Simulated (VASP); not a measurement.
# CuPd (Skaergaardite) (Pm-3m) in VASP: further runs

The runs below take CuPd (Skaergaardite) through single point, relaxation of cell and atoms, with BLYP+D3(BJ).

Program: VASP 6.6.1. These are calculated values, not measurements. Logs are shortened: lines on timing, memory, paths and dates and some standing lists are left out, and cuts for length are marked.

## Step 1: The cell of the first run

It takes space group Pm-3m (No. 221, cubic). The conventional cell has a = 2.965 Å, b = 2.965 Å, c = 2.965 Å, α = 90.00°, β = 90.00°, γ = 90.00°. Cu (site symmetry m-3m) has 8 Pd at 2.57 Å and 6 Cu at 2.96 Å within 3.4 Å. Pd (site symmetry m-3m) has 8 Cu at 2.57 Å and 6 Pd at 2.96 Å within 3.4 Å.

## Step 2: Single point, BLYP+D3(BJ)

Input file INCAR:

```
SYSTEM = CuPd
PREC = Accurate
ENCUT = 520
EDIFF = 1E-7
ISMEAR = 0
SIGMA = 0.1
LREAL = .FALSE.
LASPH = .TRUE.
NELM = 60
ALGO = Normal
ISIF = 2
LWAVE = .FALSE.
LCHARG = .FALSE.
GGA = B5
ALDAX = 1.0
AGGAX = 1.0
AGGAC = 1.0
ALDAC = 0.0
IVDW = 12
VDW_S6 = 1.0
VDW_S8 = 2.6996
VDW_A1 = 0.4298
VDW_A2 = 4.2359
NBANDS = 18
```

Input file KPOINTS:

```
regular mesh
0
G
  12 12 12
  0 0 0
```

Input file POSCAR:

```
CuPd
1.0
    2.9647183076      0.0000000000      0.0000000000
    0.0000000000      2.9647183076      0.0000000000
    0.0000000000      0.0000000000      2.9647183076
Cu Pd
1 1
Direct
    0.0000000000      0.0000000000      0.0000000000
    0.5000000000      0.5000000000      0.5000000000
```

Potentials or basis: VASP PAW PBE potentials, release 64 (Cu, Pd).

Command:

```
$ cat potpaw_PBE.64/Cu/POTCAR potpaw_PBE.64/Pd/POTCAR > POTCAR
$ mpirun -np 1 vasp_std > vasp.out
```

OUTCAR:

```text
SYSTEM = CuPd
   PREC = Accurate
   ENCUT = 520
   EDIFF = 1E-7
   ISMEAR = 0
   LREAL = .FALSE.
   LASPH = .TRUE.
   NELM = 60
   ISIF = 2
   GGA = B5
   IVDW = 12
 IVDW          = 12

 ion  position               nearest neighbor table
   1  0.000  0.000  0.000-   2 2.57   2 2.57   2 2.57   2 2.57   2 2.57   2 2.57   2 2.57   2 2.57

   2  0.500  0.500  0.500-   1 2.57   1 2.57   1 2.57   1 2.57   1 2.57   1 2.57   1 2.57   1 2.57

  LATTYP: Found a simple cubic cell.
 ALAT       =     2.9647183076

  Lattice vectors:

 A1 = (   2.9647183076,   0.0000000000,   0.0000000000)
 A2 = (   0.0000000000,   2.9647183076,   0.0000000000)
 A3 = (   0.0000000000,   0.0000000000,   2.9647183076)

Analysis of symmetry for initial positions (statically):
=====================================================================
 Subroutine PRICEL returns:
 Original cell was already a primitive cell.

 Routine SETGRP: Setting up the symmetry group for a
 simple cubic supercell.

 Subroutine GETGRP returns: Found 48 space group operations
 (whereof 48 operations were pure point group operations)
 out of a pool of 48 trial point group operations.

The static configuration has the point symmetry O_h .

Analysis of symmetry for dynamics (positions and initial velocities):
=====================================================================
 Subroutine PRICEL returns:
 Original cell was already a primitive cell.

 Routine SETGRP: Setting up the symmetry group for a
 simple cubic supercell.

 Subroutine GETGRP returns: Found 48 space group operations
 (whereof 48 operations were pure point group operations)
 out of a pool of 48 trial point group operations.

The dynamic configuration has the point symmetry O_h .

 Subroutine INISYM returns: Found 48 space group operations
 (whereof 48 operations are pure point group operations),
 and found     1 'primitive' translations

----------------------------------------------------------------------------------------

                                     Primitive cell

  volume of cell :      26.0586

  direct lattice vectors                    reciprocal lattice vectors
     2.964718308  0.000000000  0.000000000     0.337300174  0.000000000  0.000000000
     0.000000000  2.964718308  0.000000000     0.000000000  0.337300174  0.000000000
     0.000000000  0.000000000  2.964718308     0.000000000  0.000000000  0.337300174

  length of vectors
     2.964718308  2.964718308  2.964718308     0.337300174  0.337300174  0.337300174

  position of ions in fractional coordinates (direct lattice)
     0.000000000  0.000000000  0.000000000
     0.500000000  0.500000000  0.500000000

  ion indices of the primitive-cell ions
   primitive index   ion index
                 1           1
                 2           2

----------------------------------------------------------------------------------------

 KPOINTS: regular mesh

Automatic generation of k-mesh.
 Grid dimensions read from file:
 generate k-points for:   12   12   12

 Generating k-lattice:

  Cartesian coordinates                     Fractional coordinates (reciprocal lattice)
     0.028108348  0.000000000  0.000000000     0.083333333  0.000000000  0.000000000
     0.000000000  0.028108348  0.000000000     0.000000000  0.083333333  0.000000000
     0.000000000  0.000000000  0.028108348     0.000000000  0.000000000  0.083333333

  Length of vectors
     0.028108348  0.028108348  0.028108348

  Shift w.r.t. Gamma in fractional coordinates (k-lattice)
     0.000000000  0.000000000  0.000000000

 Subroutine IBZKPT returns following result:
 ===========================================

 Found     84 irreducible k-points:

 Following reciprocal coordinates:
            Coordinates               Weight
  0.000000  0.000000  0.000000      1.000000
  0.083333  0.000000  0.000000      6.000000
  0.166667  0.000000  0.000000      6.000000
  0.250000  0.000000  0.000000      6.000000
  0.333333  0.000000  0.000000      6.000000
  0.416667  0.000000  0.000000      6.000000
[... 16 lines left out ...]
  0.333333  0.333333  0.000000     12.000000
  0.416667  0.333333  0.000000     24.000000
 [... further k-points ...]
   k-points           NKPTS =     84   k-points in BZ     NKDIM =     84   number of bands    NBANDS=     18
   number of dos      NEDOS =    301   number of ions     NIONS =      2
   total plane-waves  NPLWV =  13824
   dimension x,y,z NGX =    24 NGY =   24 NGZ =   24
   dimension x,y,z NGXF=    48 NGYF=   48 NGZF=   48
   ions per type =               1   1
   NGX,Y,Z   is equivalent  to a cutoff of  13.46, 13.46, 13.46 a.u.
   NGXF,Y,Z  is equivalent  to a cutoff of  26.92, 26.92, 26.92 a.u.
 SYSTEM =  CuPd
   PREC   = accura    normal or accurate (medium, high low for compatibility)
   ISTART =      0    job   : 0-new  1-cont  2-samecut
   ICHARG =      2    charge: 1-file 2-atom 10-const
   ISPIN  =      1    spin polarized calculation?
   LNONCOLLINEAR =      F non collinear calculations
   LSORBIT =      F    spin-orbit coupling
   LASPH  =      T    aspherical Exc in radial PAW
   ENCUT  =  520.0 eV  38.22 Ry    6.18 a.u.   5.51  5.51  5.51*2*pi/ulx,y,z
   NELM   =     60;   NELMIN=  2; NELMDL= -5     # of ELM steps
   EDIFF  = 0.1E-06   stopping-criterion for ELM
   LREAL  =      F    real-space projection
   EDIFFG = 0.1E-05   stopping-criterion for IOM
   NSW    =      0    number of steps for IOM
   IBRION =     -1    ionic relax: 0-MD 1-quasi-New 2-CG
   NFREE  =      0    steps in history (QN), initial steepest desc. (CG)
   ISIF   =      2    stress and relaxation
   ISYM   =      2    0-nonsym 1-usesym 2-fastsym
   POTIM  = 0.5000    time-step for ionic-motion
   TEBEG  =    0.0;   TEEND  =   0.0 temperature during run
   PSTRESS=    0.0 pullay stress
   NELECT =      21.0000    total number of electrons
   NUPDOWN=      -1.0000    fix difference up-down
   EMIN   =  10.00;   EMAX   =-10.00  energy-range for DOS
   EFERMI =   0.00;   METHOD = LEGACY
   ISMEAR =     0;   SIGMA  =   0.10  broadening in eV -4-tet -1-fermi 0-gaus
   EFERMI_NEDOS =   21; number of points for ismear=-14 and -15
   IALGO  =     38    algorithm
   IMIX   =      4    mixing-type and parameters
     AMIX     =   0.40;   BMIX     =  1.00
     AMIX_MAG =   1.60;   BMIX_MAG =  1.00
  volume/ion in A,a.u.               =      13.03        87.93
  Fermi-wavevector in a.u.,A,eV,Ry     =   1.523460  2.878923 31.578190  2.320931
  Thomas-Fermi vector in A             =   2.631901
   LORBIT       =      0    0 simple, 1 ext, 2 COOP (PROOUT), +10 PAW based schemes
   GGA     = B5    functional components
   LHFCALC =     F    Hartree Fock is set to
   AEXX    =    0.0000 exact exchange contribution
   IVDW    =    12    specifies the selected vdW correction
   LEPSILON=     F    determine dielectric tensor
   LRPA    =     F    only Hartree local field effects (RPA)
 non-spin polarized calculation
 Gauss-broadening in eV      SIGMA  =   0.10
  energy-cutoff  :      520.00
  volume of cell :       26.06
 maximum number of plane-waves:       739
 NGX is ok and might be reduce to    24
   NGX = 11   NGY = 11   NGZ = 11

 number of electron      21.0000023 magnetization

 Free energy of the ion-electron system (eV)
  ---------------------------------------------------
  ext. energy  EPLUGINS =         0.00000000
  ---------------------------------------------------
  free energy    TOTEN  =        -7.45860523 eV

  energy without entropy =       -7.45192537  energy(sigma->0) =       -7.45526530

 E-fermi :   9.1676     XC(G=0): -12.4688

 val. band max:        9.1632181721   @ k =   0.5000   0.4167   0.0000
 cond. band min:       9.1811027793   @ k =   0.4167   0.4167   0.0000
 fundamental gap:      0.0178846073
 Fermi energy:         9.1676168427

 k-point     1 :       0.0000    0.0000    0.0000
  band No.  band energies     occupation
      1       1.4225      2.00000
      2       4.5595      2.00000
      3       4.5595      2.00000
      4       6.6521      2.00000
      5       6.6521      2.00000
      6       6.6521      2.00000
[... 10 lines left out ...]
     17      26.3857      0.00000
     18      31.7003      0.00000

 k-point     2 :       0.0833    0.0000    0.0000
  band No.  band energies     occupation
      1       1.5590      2.00000
      2       4.6134      2.00000
      3       4.6309      2.00000
      4       6.6518      2.00000
      5       6.6518      2.00000
      6       6.6878      2.00000
[... 10 lines left out ...]
     17      27.1868      0.00000
     18      31.5589      0.00000

 k-point     3 :       0.1667    0.0000    0.0000
  band No.  band energies     occupation
      1       1.9584      2.00000
      2       4.7718      2.00000
      3       4.8267      2.00000
      4       6.6561      2.00000
      5       6.6561      2.00000
      6       6.7923      2.00000
[... 10 lines left out ...]
     17      29.4707      0.00000
     18      31.0619      0.00000

 k-point     4 :       0.2500    0.0000    0.0000
  band No.  band energies     occupation
      1       2.5878      2.00000
      2       5.0235      2.00000
      3       5.0901      2.00000
      4       6.6791      2.00000
      5       6.6791      2.00000
      6       6.9569      2.00000
[... 10 lines left out ...]
     17      30.6721      0.00000
     18      30.8025      0.00000

 k-point     5 :       0.3333    0.0000    0.0000
  band No.  band energies     occupation
      1       3.3808      2.00000
      2       5.3197      2.00000
      3       5.3469      2.00000
      4       6.7405      2.00000
      5       6.7405      2.00000
      6       7.1646      2.00000
[... 10 lines left out ...]
     17      29.2057      0.00000
     18      29.2057      0.00000

 k-point     6 :       0.4167    0.0000    0.0000
  band No.  band energies     occupation
      1       4.2025      2.00000
      2       5.3743      2.00000
      3       5.6963      2.00000
      4       6.8371      2.00000
      5       6.8601      2.00000
      6       6.8601      2.00000
[... 10 lines left out ...]
     17      27.3562      0.00000
     18      27.3562      0.00000

 k-point     7 :       0.5000    0.0000    0.0000
  band No.  band energies     occupation
      1       4.6895      2.00000
      2       5.2489      2.00000
      3       5.9032      2.00000
      4       6.6270      2.00000
      5       7.0109      2.00000
      6       7.0109      2.00000
[... 10 lines left out ...]
     17      25.5528      0.00000
     18      26.0497      0.00000

 k-point     8 :       0.0833    0.0833    0.0000
  band No.  band energies     occupation
      1       1.6936      2.00000
      2       4.6726      2.00000
      3       4.6956      2.00000
      4       6.5841      2.00000
      5       6.6482      2.00000
      6       6.7902      2.00000
[... 10 lines left out ...]
     17      27.5264      0.00000
     18      31.1801      0.00000
[... 229 lines left out ...]
     17      29.1155      0.00000
     18      30.9374      0.00000

 k-point    20 :       0.3333    0.2500    0.0000
  band No.  band energies     occupation
      1       3.9555      2.00000
      2       5.0800      2.00000
      3       6.0632      2.00000
      4       6.1440      2.00000
      5       6.6696      2.00000
      6       6.8858      2.00000
[... 10 lines left out ...]
     17      28.3668      0.00000
     18      29.6205      0.00000

 k-point    21 :       0.4167    0.2500    0.0000
  band No.  band energies     occupation
      1       4.3284      2.00000
      2       4.9742      2.00000
      3       6.0555      2.00000
      4       6.3787      2.00000
      5       6.4829      2.00000
      6       6.9887      2.00000
[... 10 lines left out ...]
     17      27.9352      0.00000
     18      28.1237      0.00000

 k-point    22 :       0.5000    0.2500    0.0000
  band No.  band energies     occupation
      1       4.4927      2.00000
      2       4.8940      2.00000
      3       6.1013      2.00000
      4       6.2299      2.00000
      5       6.6877      2.00000
      6       6.9076      2.00000
[... 10 lines left out ...]
     17      27.2691      0.00000
     18      27.8089      0.00000

 k-point    23 :       0.3333    0.3333    0.0000
  band No.  band energies     occupation
      1       4.1154      2.00000
      2       4.9391      2.00000
      3       5.9128      2.00000
      4       6.3209      2.00000
      5       6.6313      2.00000
      6       7.3453      2.00000
[... 10 lines left out ...]
     17      27.5521      0.00000
     18      29.3569      0.00000

 k-point    24 :       0.4167    0.3333    0.0000
  band No.  band energies     occupation
      1       4.1662      2.00000
      2       4.8503      2.00000
      3       5.8522      2.00000
      4       6.0628      2.00000
      5       7.0655      2.00000
      6       7.5580      2.00000
[... 10 lines left out ...]
     17      27.0844      0.00000
     18      28.7717      0.00000

 [... further k-points ...]

------------------------ aborting loop because EDIFF is reached ----------------------------------------

 Edisp (eV)   -2.88816

 E8    (eV) :    -2.1216

  FORCE on cell =-STRESS in cart. coord.  units (eV):
  Direction    XX          YY          ZZ          XY          YZ          ZX
  --------------------------------------------------------------------------------------
  -------------------------------------------------------------------------------------
  Total       0.10379     0.10379     0.10379    -0.00000     0.00000     0.00000
  in kB       6.38166     6.38166     6.38166    -0.00000     0.00000     0.00000
  external pressure =        6.38 kB  Pullay stress =        0.00 kB

 VOLUME and BASIS-vectors are now :
 -----------------------------------------------------------------------------
  energy-cutoff  :      520.00
  volume of cell :       26.06
      direct lattice vectors                 reciprocal lattice vectors
     2.964718308  0.000000000  0.000000000     0.337300174  0.000000000  0.000000000
     0.000000000  2.964718308  0.000000000     0.000000000  0.337300174  0.000000000
     0.000000000  0.000000000  2.964718308     0.000000000  0.000000000  0.337300174

 POSITION                                       TOTAL-FORCE (eV/Angst)
 -----------------------------------------------------------------------------------
      0.00000      0.00000      0.00000         0.000000      0.000000      0.000000
      1.48236      1.48236      1.48236         0.000000      0.000000      0.000000
 -----------------------------------------------------------------------------------
    total drift:                                0.000000      0.000000     -0.000000

  FREE ENERGIE OF THE ION-ELECTRON SYSTEM (eV)
  ---------------------------------------------------
  free  energy   TOTEN  =       -10.3467627715 eV

  energy  without entropy=      -10.3400829159  energy(sigma->0) =      -10.34342284
```

It took 28 s on 1 thread of Intel Xeon Platinum 8488C (Sapphire Rapids), shared host; peak memory 0.18 GiB.

What came out:

* Free energy: -10.3468 eV
* Pressure: 0.6 GPa
* Dispersion energy per atom: -1.444 eV

Caveat: the PAW data sets were made with another functional, which shifts forces and pressure a little; pairwise dispersion overbinds metals, which lowers pressure and volume.

(Part 1 of 2 ends here.)
